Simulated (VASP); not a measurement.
# InP: molecular dynamics with a thermostat

InP, F-43m (no. 216), 8 atoms in the cell. PBE, molecular dynamics; PAW potentials In, P (PBE set).

Ensemble: NVT; Temperature set (K): 1000.

## Input

INCAR:
```
  GGA = PE
  PREC = Normal
  ENCUT = 260
  EDIFF = 1E-5
  NELMIN = 4
  NELM = 60
  ALGO = Normal
  LREAL = Auto
  LASPH = True
  ISMEAR = 0
  SIGMA = 0.05
  ISYM = 0
  LWAVE = False
  LCHARG = False
  IBRION = 0
  NSW = 80
  POTIM = 2.0
  TEBEG = 1000
  TEEND = 1000
  ISIF = 2
  MDALGO = 1
  ANDERSEN_PROB = 0.05
  RANDOM_SEED = 601559 0 0
  KPAR = 2
```

KPOINTS:
```
k-points
0
Monkhorst-Pack
  2 2 2
```

POSCAR:
```
InP
1.0
    5.8610000000      0.0000000000      0.0000000000
    0.0000000000      5.8610000000      0.0000000000
    0.0000000000      0.0000000000      5.8610000000
In P
4 4
Direct
    0.0000000000      0.0000000000      0.0000000000
    0.0000000000      0.5000000000      0.5000000000
    0.5000000000      0.0000000000      0.5000000000
    0.5000000000      0.5000000000      0.0000000000
    0.2500000000      0.2500000000      0.2500000000
    0.2500000000      0.7500000000      0.7500000000
    0.7500000000      0.2500000000      0.7500000000
    0.7500000000      0.7500000000      0.2500000000
```

Commands:
```
cat potpaw_PBE.64/In/POTCAR potpaw_PBE.64/P/POTCAR > POTCAR
mpirun -np 2 vasp_std > vasp.out
```

## Result

- Mean temperature (K): 788
- Rise of the mean potential energy above the start (meV/atom): 69.5
- Electronic steps per ionic step after the first: 4.5

Course of the run:

| Time (fs) | Temperature (K) | Potential energy less the first (meV/atom) |
|---|---|---|
| 2 | 1000 | 0.0 |
| 14 | 550 | 33.9 |
| 26 | 342 | 72.0 |
| 38 | 315 | 70.6 |
| 50 | 859 | 60.3 |
| 62 | 903 | 55.4 |
| 74 | 734 | 74.6 |
| 88 | 643 | 79.0 |
| 100 | 1048 | 62.1 |
| 112 | 751 | 77.1 |
| 124 | 774 | 94.2 |
| 136 | 1040 | 99.2 |
| 148 | 1215 | 89.0 |
| 160 | 1284 | 74.0 |

REPORT:
```
MDALGO =   1
         ANDERSEN_PROB =  0.05000000
               SCALING =       0
                 CNEXP =     9.000   14.000
           RANDOM_SEED =            601559                0                0

   original number of atomic DOF:         21
   number of independent constraints:      0
   number of active DOF:                  21

========================================
         MD step No.       1
========================================

  Atomic velocities initialized by STEP_tb

  >Energies
                    E_tot             E_pot             E_kin               EPS                ES
   e_b>   -0.31849391E+02   -0.32754217E+02    0.90482536E+00    0.00000000E+00    0.00000000E+00

  >Temperature
               T_sim     T_inst
   tmprt>   1000.000   1000.000

  >Thermostat, num. of collisions:                0

           RANDOM_SEED =            601559              102                0

[... steps left out ...]

========================================
         MD step No.      80
========================================

  >Energies
                    E_tot             E_pot             E_kin               EPS                ES
   e_b>   -0.31000480E+02   -0.32162455E+02    0.11619753E+01    0.00000000E+00    0.00000000E+00

  >Temperature
               T_sim     T_inst
   tmprt>   1000.000   1284.198

  >Thermostat, num. of collisions:                1

           RANDOM_SEED =            601559             5000                0
```

OSZICAR:
```
N       E                     dE             d eps       ncg     rms          rms(c)
DAV:   1     0.874263121352E+02    0.87426E+02   -0.77733E+03   168   0.693E+02
DAV:   2    -0.270669226462E+02   -0.11449E+03   -0.10904E+03   220   0.143E+02
DAV:   3    -0.345074057958E+02   -0.74405E+01   -0.73822E+01   208   0.398E+01
DAV:   4    -0.346472297431E+02   -0.13982E+00   -0.13953E+00   198   0.647E+00
DAV:   5    -0.346524318128E+02   -0.52021E-02   -0.52015E-02   232   0.106E+00    0.124E+01
DAV:   6    -0.330108416063E+02    0.16416E+01   -0.32808E+00   183   0.658E+00    0.761E+00
DAV:   7    -0.327688521165E+02    0.24199E+00   -0.12888E+00   220   0.408E+00    0.249E+00
DAV:   8    -0.327526395687E+02    0.16213E-01   -0.13721E-01   198   0.157E+00    0.719E-01
DAV:   9    -0.327538426789E+02   -0.12031E-02   -0.16519E-02   208   0.639E-01    0.226E-01
DAV:  10    -0.327540296029E+02   -0.18692E-03   -0.24720E-03   188   0.230E-01    0.534E-02
DAV:  11    -0.327541973963E+02   -0.16779E-03   -0.43368E-04   240   0.986E-02    0.652E-02
DAV:  12    -0.327542158368E+02   -0.18440E-04   -0.16501E-04   188   0.588E-02    0.412E-02
[... left out ...]
     79 T=  1231. E= -.31056993E+02 F= -.32170953E+02 E0= -.32170953E+02  EK= 0.11140E+01 SP= 0.00E+00 SK= 0.00E+00
[... last step whole ...]
       N       E                     dE             d eps       ncg     rms          rms(c)
DAV:   1    -0.321620740277E+02    0.88871E-02   -0.23676E-03   214   0.181E+00    0.777E-02
DAV:   2    -0.321624648253E+02   -0.39080E-03   -0.47893E-03   208   0.300E-01    0.723E-02
DAV:   3    -0.321624647085E+02    0.11674E-06   -0.12527E-04   208   0.687E-02    0.464E-02
DAV:   4    -0.321624543218E+02    0.10387E-04   -0.15454E-05   152   0.223E-02    0.259E-02
DAV:   5    -0.321624547811E+02   -0.45936E-06   -0.29793E-05   163   0.257E-02
     80 T=  1284. E= -.31000480E+02 F= -.32162455E+02 E0= -.32162455E+02  EK= 0.11620E+01 SP= 0.00E+00 SK= 0.00E+00
```

Limits: 160 fs of 8 atoms are too short for converged averages.

VASP 6.6.1 took 288 s on 2 cores (AMD EPYC 7R43 (Zen 3)), a shared host.
